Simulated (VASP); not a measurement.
**HoAl2Ge2: magnetic orders**

Wanted: the lowest of several collinear orders of HoAl2Ge2. The start is a computed cell from the Materials Project.

Program: VASP 6.6.1. Level of theory: PBE, DFT+U (Ho f 6 eV), spin-polarised, from parallel moments; plane waves and PAW (Ho, Al, Ge_d). Results are calculated unless marked as measured.

## (1) The starting structure

It takes space group P-3m1 (No. 164, trigonal). Conventional cell: a = 4.226 Å, b = 4.226 Å, c = 6.595 Å, α = 90.00°, β = 90.00°, γ = 120.00°. Ho has 6 Ge at 2.97 Å nearest. Nearest to Al lie 4 Ge at 2.52 to 2.55 Å. Ge has 4 Al at 2.52 to 2.55 Å and 3 Ho at 2.97 Å nearest. Farther neighbours are not listed.

## (2) Magnetic order, 5 atoms

Each run starts from other signs of the moments at the same geometry and cutoff; gentle mixing helps it keep them. Any wave vector in a name is a fraction of the reciprocal vectors of the first cell as typed.

Input file INCAR:

```
SYSTEM = HoAl2Ge2
PREC = Accurate
ENCUT = 420
EDIFF = 1E-06
NELM = 150
ISMEAR = -1
SIGMA = 0.1
LREAL = .FALSE.
ALGO = Normal
GGA = PE
NBANDS = 35
ISPIN = 2
MAGMOM = 4 0 0 0 0
LDAU = .TRUE.
LDAUTYPE = 2
LDAUL = 3 -1 -1
LDAUU = 6 0 0
LDAUJ = 0 0 0
LDAUPRINT = 1
LASPH = .TRUE.
LMAXMIX = 6
AMIX = 0.2
BMIX = 1E-04
AMIX_MAG = 0.8
BMIX_MAG = 1E-04
LORBIT = 11
LWAVE = .FALSE.
LCHARG = .TRUE.
KPAR = 4
```

Input file POSCAR:

```
HoAl2Ge2
1.0
    4.2262131286      0.0000000000      0.0000000000
   -2.1131065643      3.6600079312      0.0000000000
    0.0000000000      0.0000000000      6.5947951900
Ho Al Ge
1 2 2
Direct
    0.0000000000      0.0000000000      0.5000000000
    0.3333333300      0.6666666700      0.1448989900
    0.6666666700      0.3333333300      0.8551010100
    0.3333333300      0.6666666700      0.7578778200
    0.6666666700      0.3333333300      0.2421221800
```

Input file KPOINTS:

```
Automatic mesh
0
Gamma
10 10 6
0 0 0
```

PAW data sets: Ho, Al and Ge_d (PBE family, release 64).

Run with:

```
$ mpirun -np 4 vasp_std
```

Output:

```text
[banner, memory and clock lines left out]
running    4 mpi-ranks, on    1 nodes
 distrk:  each k-point on    1 cores,    4 groups
 distr:  one band on    1 cores,    1 groups

 POSCAR found type information on POSCAR HoAlGe
 POSCAR found :  3 types and       5 ions
 LDA part: xc-table for (Slater+PW92), standard interpolation
 POSCAR, INCAR and KPOINTS ok, starting setup
 FFT: planning ... GRIDC
 FFT: planning ... GRID_SOFT
 FFT: planning ... GRID
 WAVECAR not read
 entering main loop
       N       E                     dE             d eps       ncg     rms          rms(c)
DAV:   1     0.408493638115E+03    0.40849E+03   -0.20919E+04 13799   0.541E+03
DAV:   2     0.724477106213E+02   -0.33605E+03   -0.32377E+03 12832   0.803E+02
DAV:   3    -0.895982273033E+01   -0.81408E+02   -0.79009E+02 11635   0.206E+02
DAV:   4    -0.176068253703E+02   -0.86470E+01   -0.85299E+01 17998   0.665E+01
DAV:   5    -0.185202668758E+02   -0.91344E+00   -0.90568E+00 17096   0.183E+01    0.297E+01
DAV:   6    -0.194443015195E+02   -0.92403E+00   -0.19489E+00 18119   0.412E+01    0.223E+01
DAV:   7    -0.218378502790E+02   -0.23935E+01   -0.10026E+01 15521   0.450E+01    0.256E+01
DAV:   8    -0.215468387250E+02    0.29101E+00   -0.72851E+00 16582   0.835E+01    0.183E+01
DAV:   9    -0.226597114051E+02   -0.11129E+01   -0.18165E+00 18888   0.323E+01    0.270E+01
DAV:  10    -0.226423286821E+02    0.17383E-01   -0.40483E-01 17882   0.990E+00    0.246E+01
DAV:  11    -0.224596939320E+02    0.18263E+00   -0.11238E-01 17984   0.101E+01    0.217E+01
DAV:  12    -0.224013809841E+02    0.58313E-01   -0.14124E-01 16711   0.153E+01    0.102E+01
DAV:  13    -0.235680094352E+02   -0.11666E+01   -0.40682E-01 15180   0.204E+01    0.662E+00
DAV:  14    -0.238032797660E+02   -0.23527E+00   -0.94629E-02 17791   0.948E+00    0.463E+00
DAV:  15    -0.239277576931E+02   -0.12448E+00   -0.28840E-02 18832   0.468E+00    0.439E+00
DAV:  16    -0.240109233719E+02   -0.83166E-01   -0.13158E-02 19184   0.400E+00    0.403E+00
DAV:  17    -0.241228113181E+02   -0.11189E+00   -0.14152E-02 17479   0.440E+00    0.227E+00
DAV:  18    -0.242131035832E+02   -0.90292E-01   -0.31526E-02 16557   0.816E+00    0.246E+00
DAV:  19    -0.242286848179E+02   -0.15581E-01   -0.21743E-02 19440   0.318E+00    0.222E+00
DAV:  20    -0.242339837247E+02   -0.52989E-02   -0.46140E-03 18776   0.165E+00    0.177E+00
DAV:  21    -0.242288722218E+02    0.51115E-02   -0.41811E-03 16513   0.270E+00    0.119E+00
DAV:  22    -0.242337698014E+02   -0.48976E-02   -0.94461E-04 18512   0.134E+00    0.111E+00
DAV:  23    -0.242391051920E+02   -0.53354E-02   -0.17483E-03 15271   0.227E+00    0.540E-01
DAV:  24    -0.242409469515E+02   -0.18418E-02   -0.11899E-03 19376   0.142E+00    0.406E-01
DAV:  25    -0.242415080692E+02   -0.56112E-03   -0.36303E-04 19221   0.664E-01    0.267E-01
DAV:  26    -0.242415697788E+02   -0.61710E-04   -0.91697E-05 19280   0.220E-01    0.305E-01
DAV:  27    -0.242416431287E+02   -0.73350E-04   -0.20214E-05 15533   0.174E-01    0.309E-01
DAV:  28    -0.242423344281E+02   -0.69130E-03   -0.15247E-04 16748   0.130E+00    0.245E-01
DAV:  29    -0.242428111687E+02   -0.47674E-03   -0.90240E-05 19432   0.793E-01    0.149E-01
DAV:  30    -0.242432292735E+02   -0.41810E-03   -0.12143E-04 17034   0.932E-01    0.122E-01
[...]
DAV:  78    -0.242494938450E+02   -0.12537E-04   -0.24079E-06  9365   0.308E-02    0.232E-01
DAV:  79    -0.242495002104E+02   -0.63654E-05   -0.34756E-07  5921   0.574E-02    0.235E-01
DAV:  80    -0.242495298938E+02   -0.29683E-04   -0.29095E-05 14126   0.744E-01    0.241E-01
DAV:  81    -0.242495448664E+02   -0.14973E-04   -0.10494E-05 11896   0.341E-01    0.231E-01
DAV:  82    -0.242495654914E+02   -0.20625E-04   -0.48690E-05 13673   0.103E+00    0.178E-01
DAV:  83    -0.242496305107E+02   -0.65019E-04   -0.20028E-05 11750   0.204E-01    0.132E-01
DAV:  84    -0.242495972942E+02    0.33216E-04   -0.10184E-04 15241   0.137E+00    0.121E-01
DAV:  85    -0.242497058382E+02   -0.10854E-03   -0.27345E-05 13182   0.274E-01    0.848E-02
DAV:  86    -0.242497198291E+02   -0.13991E-04   -0.17149E-05 13492   0.488E-01    0.699E-02
DAV:  87    -0.242497376691E+02   -0.17840E-04   -0.15218E-05 10150   0.269E-01    0.692E-02
DAV:  88    -0.242497484169E+02   -0.10748E-04   -0.97519E-06 12416   0.952E-02    0.765E-02
DAV:  89    -0.242497486646E+02   -0.24772E-06   -0.26791E-06  7866   0.218E-01
   1 F= -.24249749E+02 E0= -.24225494E+02  d E =-.485087E-01  mag=     4.0592
```

Run time: 11 min. Hardware: 4 MPI ranks of Intel Xeon Platinum 8259CL at 2.50GHz (Skylake/Cascade Lake), shared host; peak memory 1.8 GiB; 44 min of CPU time.

The logs omit lines about the potential files and the build; timing stands in the text.

From OUTCAR (step 2):

```text
ion  position               nearest neighbor table
   1  0.000  0.000  0.500-   4 2.97   5 2.97   5 2.97   4 2.97   5 2.97   4 2.97   2 3.38   3 3.38
                             2 3.38   3 3.38   3 3.38   2 3.38
   2  0.333  0.667  0.145-   5 2.52   5 2.52   5 2.52   4 2.55   3 3.10   3 3.10   3 3.10   1 3.38
                             1 3.38   1 3.38
   3  0.667  0.333  0.855-   4 2.52   4 2.52   4 2.52   5 2.55   2 3.10   2 3.10   2 3.10   1 3.38
                             1 3.38   1 3.38
   4  0.333  0.667  0.758-   3 2.52   3 2.52   3 2.52   2 2.55   1 2.97   1 2.97   1 2.97
   5  0.667  0.333  0.242-   2 2.52   2 2.52   2 2.52   3 2.55   1 2.97   1 2.97   1 2.97

  LATTYP: Found a hexagonal cell.
 ALAT       =     4.2262131286
 C/A-ratio  =     1.5604502161

 Subroutine GETGRP returns: Found 12 space group operations
 (whereof 12 operations were pure point group operations)

The static configuration has the point symmetry D_3d.

 Found     72 irreducible k-points:

   k-points           NKPTS =     72   k-points in BZ     NKDIM =     72   number of bands    NBANDS=     35

   dimension x,y,z NGX =    28 NGY =   28 NGZ =   48
   dimension x,y,z NGXF=    56 NGYF=   56 NGZF=   96

   ENCUT  =  420.0 eV  30.87 Ry    5.56 a.u.   7.06  7.06 11.02*2*pi/ulx,y,z

   NELECT =      55.0000    total number of electrons

 k-points in reciprocal lattice and weights: Automatic mesh
   0.00000000  0.00000000  0.00000000       0.002
   0.10000000  0.00000000  0.00000000       0.010
   0.20000000  0.00000000  0.00000000       0.010
   0.30000000  0.00000000  0.00000000       0.010
   0.40000000  0.00000000  0.00000000       0.010
   0.50000000  0.00000000  0.00000000       0.005
   0.10000000  0.10000000  0.00000000       0.010
   0.20000000  0.10000000  0.00000000       0.020
   0.30000000  0.10000000  0.00000000       0.020
[...]
0.40000000  0.20000000  0.50000000       0.010
   0.30000000  0.30000000  0.50000000       0.010

atom =   1  type =  1  l = 3

 onsite density matrix

spin component  1

  0.9937 -0.0000  0.0000  0.0006 -0.0000  0.0000  0.0000
 -0.0000  0.9946 -0.0000  0.0000  0.0004 -0.0000  0.0000
  0.0000 -0.0000  0.9939  0.0000  0.0000  0.0004  0.0000
  0.0006  0.0000  0.0000  0.9945  0.0000  0.0000 -0.0000
 -0.0000  0.0004  0.0000  0.0000  0.9939 -0.0000  0.0000
  0.0000 -0.0000  0.0004  0.0000 -0.0000  0.9946 -0.0000
  0.0000  0.0000  0.0000 -0.0000  0.0000 -0.0000  0.9947

spin component  2

  0.8819 -0.0000  0.0000 -0.3084 -0.0000 -0.0000 -0.0000
 -0.0000  0.3370  0.0000  0.0000 -0.4629 -0.0000 -0.0000
  0.0000  0.0000  0.6637 -0.0000  0.0000 -0.4629  0.0000
 -0.3084  0.0000 -0.0000  0.1197 -0.0000  0.0000  0.0000
 -0.0000 -0.4629  0.0000 -0.0000  0.6637  0.0000  0.0000
 -0.0000 -0.0000 -0.4629  0.0000  0.0000  0.3370  0.0000
 -0.0000 -0.0000  0.0000  0.0000  0.0000  0.0000  0.0071

 occupancies and eigenvectors

  o =  0.0071  v =  0.0000  0.0000  0.0000  0.0000  0.0000  0.0000  0.0000 -0.0000  0.0000  0.0000 -0.0000  0.0000  0.0000 -1.0000      0.0000  0.0000  0.0000  0.0000  0.0000  0.0000  0.0000  0.0000  0.0000  0.0000  0.0000  0.0000  0.0000  0.0000
  o =  0.0094  v =  0.0000  0.0000  0.0000  0.0000  0.0000  0.0000  0.0000  0.0000 -0.7280 -0.2613  0.0000 -0.5151 -0.3692 -0.0000      0.0000  0.0000  0.0000  0.0000  0.0000  0.0000  0.0000  0.0000  0.0000  0.0000  0.0000  0.0000  0.0000  0.0000
  o =  0.0094  v =  0.0000  0.0000  0.0000  0.0000  0.0000  0.0000  0.0000  0.0000  0.3692 -0.5151  0.0000  0.2613 -0.7280  0.0000      0.0000  0.0000  0.0000  0.0000  0.0000  0.0000  0.0000  0.0000  0.0000  0.0000  0.0000  0.0000  0.0000  0.0000
  o =  0.0105  v =  0.0000  0.0000  0.0000  0.0000  0.0000  0.0000  0.0000  0.3336  0.0000  0.0000  0.9427  0.0000  0.0000 -0.0000      0.0000  0.0000  0.0000  0.0000  0.0000  0.0000  0.0000  0.0000  0.0000  0.0000  0.0000  0.0000  0.0000  0.0000
  o =  0.9910  v =  0.0000  0.0000  0.0000  0.0000  0.0000  0.0000  0.0000 -0.9427 -0.0000  0.0000  0.3336  0.0000 -0.0000  0.0000      0.0000  0.0000  0.0000  0.0000  0.0000  0.0000  0.0000  0.0000  0.0000  0.0000  0.0000  0.0000  0.0000  0.0000
  o =  0.9912  v =  0.0000  0.0000  0.0000  0.0000  0.0000  0.0000  0.0000  0.0000 -0.5776  0.0000 -0.0000  0.8163 -0.0000  0.0000      0.0000  0.0000  0.0000  0.0000  0.0000  0.0000  0.0000  0.0000  0.0000  0.0000  0.0000  0.0000  0.0000  0.0000
  o =  0.9912  v =  0.0000  0.0000  0.0000  0.0000  0.0000  0.0000  0.0000 -0.0000 -0.0000 -0.8163  0.0000  0.0000  0.5776  0.0000      0.0000  0.0000  0.0000  0.0000  0.0000  0.0000  0.0000  0.0000  0.0000  0.0000  0.0000  0.0000  0.0000  0.0000
  o =  0.9933  v =  0.8876 -0.0000 -0.0000 -0.4607  0.0000  0.0000 -0.0000  0.0000  0.0000  0.0000  0.0000  0.0000  0.0000  0.0000      0.0000  0.0000  0.0000  0.0000  0.0000  0.0000  0.0000  0.0000  0.0000  0.0000  0.0000  0.0000  0.0000  0.0000
  o =  0.9937  v =  0.0000  0.3823  0.0001 -0.0000 -0.9240 -0.0000  0.0000  0.0000  0.0000  0.0000  0.0000  0.0000  0.0000  0.0000      0.0000  0.0000  0.0000  0.0000  0.0000  0.0000  0.0000  0.0000  0.0000  0.0000  0.0000  0.0000  0.0000  0.0000
  o =  0.9937  v = -0.0000  0.0000 -0.9240  0.0000 -0.0001  0.3823  0.0000  0.0000  0.0000  0.0000  0.0000  0.0000  0.0000  0.0000      0.0000  0.0000  0.0000  0.0000  0.0000  0.0000  0.0000  0.0000  0.0000  0.0000  0.0000  0.0000  0.0000  0.0000
  o =  0.9947  v =  0.0000 -0.0000  0.0000 -0.0000 -0.0000 -0.0000  1.0000  0.0000  0.0000  0.0000  0.0000  0.0000  0.0000  0.0000      0.0000  0.0000  0.0000  0.0000  0.0000  0.0000  0.0000  0.0000  0.0000  0.0000  0.0000  0.0000  0.0000  0.0000
  o =  0.9948  v =  0.0000 -0.9240 -0.0000  0.0000 -0.3823 -0.0001 -0.0000  0.0000  0.0000  0.0000  0.0000  0.0000  0.0000  0.0000      0.0000  0.0000  0.0000  0.0000  0.0000  0.0000  0.0000  0.0000  0.0000  0.0000  0.0000  0.0000  0.0000  0.0000
  o =  0.9948  v =  0.0000  0.0001 -0.3823  0.0000  0.0000 -0.9240  0.0000  0.0000  0.0000  0.0000  0.0000  0.0000  0.0000  0.0000      0.0000  0.0000  0.0000  0.0000  0.0000  0.0000  0.0000  0.0000  0.0000  0.0000  0.0000  0.0000  0.0000  0.0000
  o =  0.9948  v =  0.4607 -0.0000  0.0000  0.8876 -0.0000  0.0000 -0.0000  0.0000  0.0000  0.0000  0.0000  0.0000  0.0000  0.0000      0.0000  0.0000  0.0000  0.0000  0.0000  0.0000  0.0000  0.0000  0.0000  0.0000  0.0000  0.0000  0.0000  0.0000

 average (electrostatic) potential at core
       1 -38.0561       2 -75.0707       3 -75.0707       4 -72.9921       5 -72.9921

 E-fermi :   6.1124

 spin component 1
 k-point     1 :       0.0000    0.0000    0.0000
  band No.  band energies     occupation
    ...
     25       3.5220      1.00000
     26       3.5220      1.00000
     27       5.2616      0.99980
     28       5.7471      0.97473
     29       5.7471      0.97473
     30       6.7347      0.00198
     31       6.7549      0.00162
     32       6.7576      0.00157
     33       6.7577      0.00157
     34       7.7120      0.00000
    ...

 k-point     2 :       0.1000    0.0000    0.0000
  band No.  band energies     occupation
    ...
     25       2.7812      1.00000
     26       3.4649      1.00000
     27       4.6544      1.00000
     28       5.2528      0.99982
     29       5.5465      0.99653
     30       6.3982      0.05422
     31       6.7975      0.00106
     32       7.1372      0.00004
     33       7.3204      0.00001
     34       7.5963      0.00000
    ...

 k-point     3 :       0.2000    0.0000    0.0000
  band No.  band energies     occupation
    ...
     26       3.2960      1.00000
     27       3.3154      1.00000
     28       4.6066      1.00000
     29       4.9860      0.99999
     30       5.7807      0.96500
     31       7.2615      0.00001
     32       7.5043      0.00000
     33       7.6762      0.00000
     34       8.4454      0.00000
     35       8.7014      0.00000

 k-point     4 :       0.3000    0.0000    0.0000
  band No.  band energies     occupation
    ...
     26       2.2253      1.00000
     27       3.1354      1.00000
     28       4.1101      1.00000
     29       4.1766      1.00000
     30       5.2681      0.99978
     31       7.4728      0.00000
     32       7.8600      0.00000
     33       8.3338      0.00000
     34       9.1931      0.00000
     35       9.4118      0.00000

 k-point     5 :       0.4000    0.0000    0.0000
  band No.  band energies     occupation
    ...
     26       2.0358      1.00000
     27       2.9962      1.00000
     28       3.4376      1.00000
     29       3.8035      1.00000
     30       4.8947      0.99999
     31       7.7543      0.00000
     32       8.4474      0.00000
     33       8.6208      0.00000
     34       8.9148      0.00000
     35       9.6602      0.00000

 k-point     6 :       0.5000    0.0000    0.0000
  band No.  band energies     occupation
    ...
     26       2.5562      1.00000
     27       2.8623      1.00000
     28       2.9447      1.00000
     29       3.7000      1.00000
     30       4.7478      1.00000
     31       8.0935      0.00000
     32       8.1329      0.00000
     33       8.9128      0.00000
     34       9.1448      0.00000
     35       9.5332      0.00000

  Total        1.3224881      1.3224881      0.7759472     -0.0000000     -0.0000000      0.0000000
  in kB       20.7714892     20.7714892     12.1873144     -0.0000000     -0.0000000      0.0000000
  external PRESSURE =      17.9100976 kB  Pullay stress =       0.0000000 kB

  energy-cutoff  :      420.00
  volume of cell :      102.01
      direct lattice vectors                 reciprocal lattice vectors
     4.226213129  0.000000000  0.000000000     0.236618450  0.136611726  0.000000000
    -2.113106564  3.660007931  0.000000000     0.000000000  0.273223452  0.000000000
     0.000000000  0.000000000  6.594795190     0.000000000  0.000000000  0.151634732

 POSITION                                       TOTAL-FORCE (eV/Angst)
 -----------------------------------------------------------------------------------
      0.00000      0.00000      3.29740         0.000000      0.000000      0.000000
     -0.00000      2.44001      0.95558         0.000000      0.000000      0.037768
      2.11311      1.22000      5.63922         0.000000      0.000000     -0.037768
     -0.00000      2.44001      4.99805         0.000000     -0.000000     -0.127276
      2.11311      1.22000      1.59675        -0.000000      0.000000      0.127276
 -----------------------------------------------------------------------------------
    total drift:                               -0.000000     -0.000000      0.000000

  FREE ENERGIE OF THE ION-ELECTRON SYSTEM (eV)
  ---------------------------------------------------
  free  energy   TOTEN  =       -24.2497486646 eV

  energy  without entropy=      -24.2012399471  energy(sigma->0) =      -24.22549431

 total charge
# of ion       s       p       d       f       tot
--------------------------------------------------
    1        2.065   5.723   0.605   9.963  18.356
    2        0.411   0.356   0.000   0.000   0.766
    3        0.411   0.356   0.000   0.000   0.766
    4        1.123   1.410  10.003   0.000  12.536
    5        1.123   1.410  10.003   0.000  12.536
--------------------------------------------------
tot          5.131   9.253  20.612   9.963  44.960

 magnetization (x)
# of ion       s       p       d       f       tot
--------------------------------------------------
    1        0.004  -0.030   0.057   3.948   3.979
    2       -0.001  -0.002   0.000   0.000  -0.003
    3       -0.001  -0.002   0.000   0.000  -0.003
    4       -0.003  -0.008   0.001   0.000  -0.010
    5       -0.003  -0.008   0.001   0.000  -0.010
--------------------------------------------------
tot         -0.004  -0.050   0.059   3.948   3.953

[... 6 further parts left out ...]
```

The cell holds one magnetic atom, so no antiferromagnetic order fits into it. DFT+U on an f shell has many metastable occupations, and no search among them was made.

This step gave:

```yaml
electronic_cycles: 89
electrons: 55
free_energy_toten: -24.25 eV
energy_at_zero_smearing: -24.23 eV
fermi_energy: 6.112 eV
moment_of_the_cell_from_the_last_line_of_the_log: 4.059 μB
metallic: yes
```

Spin moment in the PAW sphere by atom:

```csv
atom,spin moment in the PAW sphere (μB)
Ho1,3.98
Al2,0.00
Al3,0.00
Ge4,-0.01
Ge5,-0.01
```

Force by atom:

```csv
atom,x (eV/Å),y (eV/Å),z (eV/Å),size
Ho1,0.000,0.000,0.000,0.000
Al2,0.000,0.000,0.038,0.038
Al3,0.000,0.000,-0.038,0.038
Ge4,0.000,0.000,-0.127,0.127
Ge5,0.000,0.000,0.127,0.127
```

Spin density in the ac plane at fractional y = 0.333, with atoms of Al and Ge within 0.2 Å of it.

Ten even steps from '_' (-4.44 × 1e-3 e/Å³) to '@' (7.99 × 1e-3 e/Å³), each cell a mean:
```
----------------========----
----------------------------
----------::::::--------::::
----------::::::------::::::
--======----::::::::::::::--
==========----::::::::::----
==++==++====------::------==
++**++**++++====------====++
##%%%%%%##++==============++
##@@@@@@%%**++====--======++
####--**%%**++==--------==**
##**==**##**==--::::::--==++
**######**++--::______..--==
++******++==--..________::==
==++++++==--::..::++--..::--
--========--::::==**==::::--
----------::::::--==----::::
----------::::::--------::::
----------::::------------::
----------------======------
----------------========----
```
Columns run along a (4.2 Å), rows up along c (6.6 Å). Atoms in or near the plane, at fractional coordinates: Al at (0.67, 0.86), Ge at (0.67, 0.24).

Valence density in the ac plane at fractional y = 0.333, with atoms of Al and Ge within 0.2 Å of it. It is the smooth field of the valence electrons, not physical close to the nuclei.

Values in e/Å³, 21 rows by 14 columns, each cell a mean:
```
 0  0  0  0  0  0  0  0  0  0  0  0  0  0
 0  0  0  0  0  0  0  0  0  0  0  0  0  0
 0  0  0  0  0  0  0  0  0  0  0  0  0  0
 0  0  0  0  0  0  0  0  0  0  0  0  0  0
 0  0  0  0  0  0  0  0  0  0  0  0  0  0
 0  0  0  0  0  0  0  0  0  0  0  0  0  0
 0  0  0  0  0  0  0  0  0  0  0  0  0  0
 0  0  0  0  0  0  0  0  0  0  0  0  0  0
 0  0  0  0  0  0  0  0  0  0  0  0  0  0
 0  0  0  0  0  0  0  0  0  0  0  0  0  0
 0  0  0  0  0  0  0  0  0  0  0  0  0  0
 0  0  0  0  0  0  0  0  0  0  0  0  0  0
 0  0  0  0  0  0  0  0  0  1  0  0  0  0
 0  0  0  0  0  0  0  1  2  3  2  1  0  0
 0  0  0  0  0  0  0  2  7 11  8  3  1  0
 0  0  0  0  0  0  1  3 10 16 13  5  1  0
 0  0  0  0  0  0  0  2  8 12  9  4  1  0
 0  0  0  0  0  0  0  1  2  4  3  1  0  0
 0  0  0  0  0  0  0  0  1  1  1  0  0  0
 0  0  0  0  0  0  0  0  0  0  0  0  0  0
 0  0  0  0  0  0  0  0  0  0  0  0  0  0
```
Columns run along a (4.2 Å), rows up along c (6.6 Å). Atoms in or near the plane, at fractional coordinates: Al at (0.67, 0.86), Ge at (0.67, 0.24).

The largest moment at the end is 3.98 μB, and the moments of the cell sum to 4.06 μB.

(Continued in part 2 of 2.)

[Lines on the potential files, build, host, timing and source positions are cut from VASP's logs without a mark.]

[Logs are printed without paths, hosts, clocks, repeated set-up lines and the standing remarks that a program may print on its own settings, such as how far it seeks lower states.]

[Hosts, paths, dates, database ids (printed as entryN), source tags and the programs' standing remarks are cut or masked in the printed files.]

[Runs that stopped without an error message from VASP are left out.]

[In band tables of VASP the shares of atoms and orbitals are scaled to a sum of 1 inside the atoms' spheres.]
